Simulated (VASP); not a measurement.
A run of VASP 6.6.1:

File INCAR:

```
SYSTEM = Li3Zn
ALGO = Normal ; EDIFF = 1E-7
ENCUT = 520 ; GGA = PS
ISIF = 2 ; ISMEAR = 0
LASPH = .TRUE. ; LCHARG = .TRUE.
LELF = .TRUE. ; LREAL = .FALSE.
LVHAR = .TRUE. ; LWAVE = .FALSE.
NBANDS = 18 ; NELM = 100
PREC = Accurate ; SIGMA = 0.1
```

The input KPOINTS:

```
k-points
0
G
  6 6 6
  0 0 0
```

Contents of POSCAR:

```
Li3Zn
1.0
    0.0000000000      3.2705704180      3.2705704180
    3.2705704180      0.0000000000      3.2705704180
    3.2705704180      3.2705704180      0.0000000000
Li Zn
3 1
Direct
    0.2500000000      0.2500000000      0.2500000000
    0.7500000000      0.7500000000      0.7500000000
    0.5000000000      0.5000000000      0.5000000000
    0.0000000000      0.0000000000      0.0000000000
```

Potentials or basis: VASP PAW PBE potentials, release 64 (Li_sv, Zn).

Command:

```console
$ cat potpaw_PBE.64/Li_sv/POTCAR potpaw_PBE.64/Zn/POTCAR > POTCAR
$ mpirun -np 1 vasp_std > vasp.out
```

Hardware: 1 thread of Intel(R) Xeon(R) Platinum 8259CL CPU @ 2.50GHz (Skylake/Cascade Lake) (shared host).

Problem. Estimate the wall time of this run.

Solution. Wall time 19 s on 1 thread of Intel(R) Xeon(R) Platinum 8259CL CPU @ 2.50GHz (Skylake/Cascade Lake), on a shared host, peak memory 0.2 GiB. Counts: scf iterations 13, k points 16.
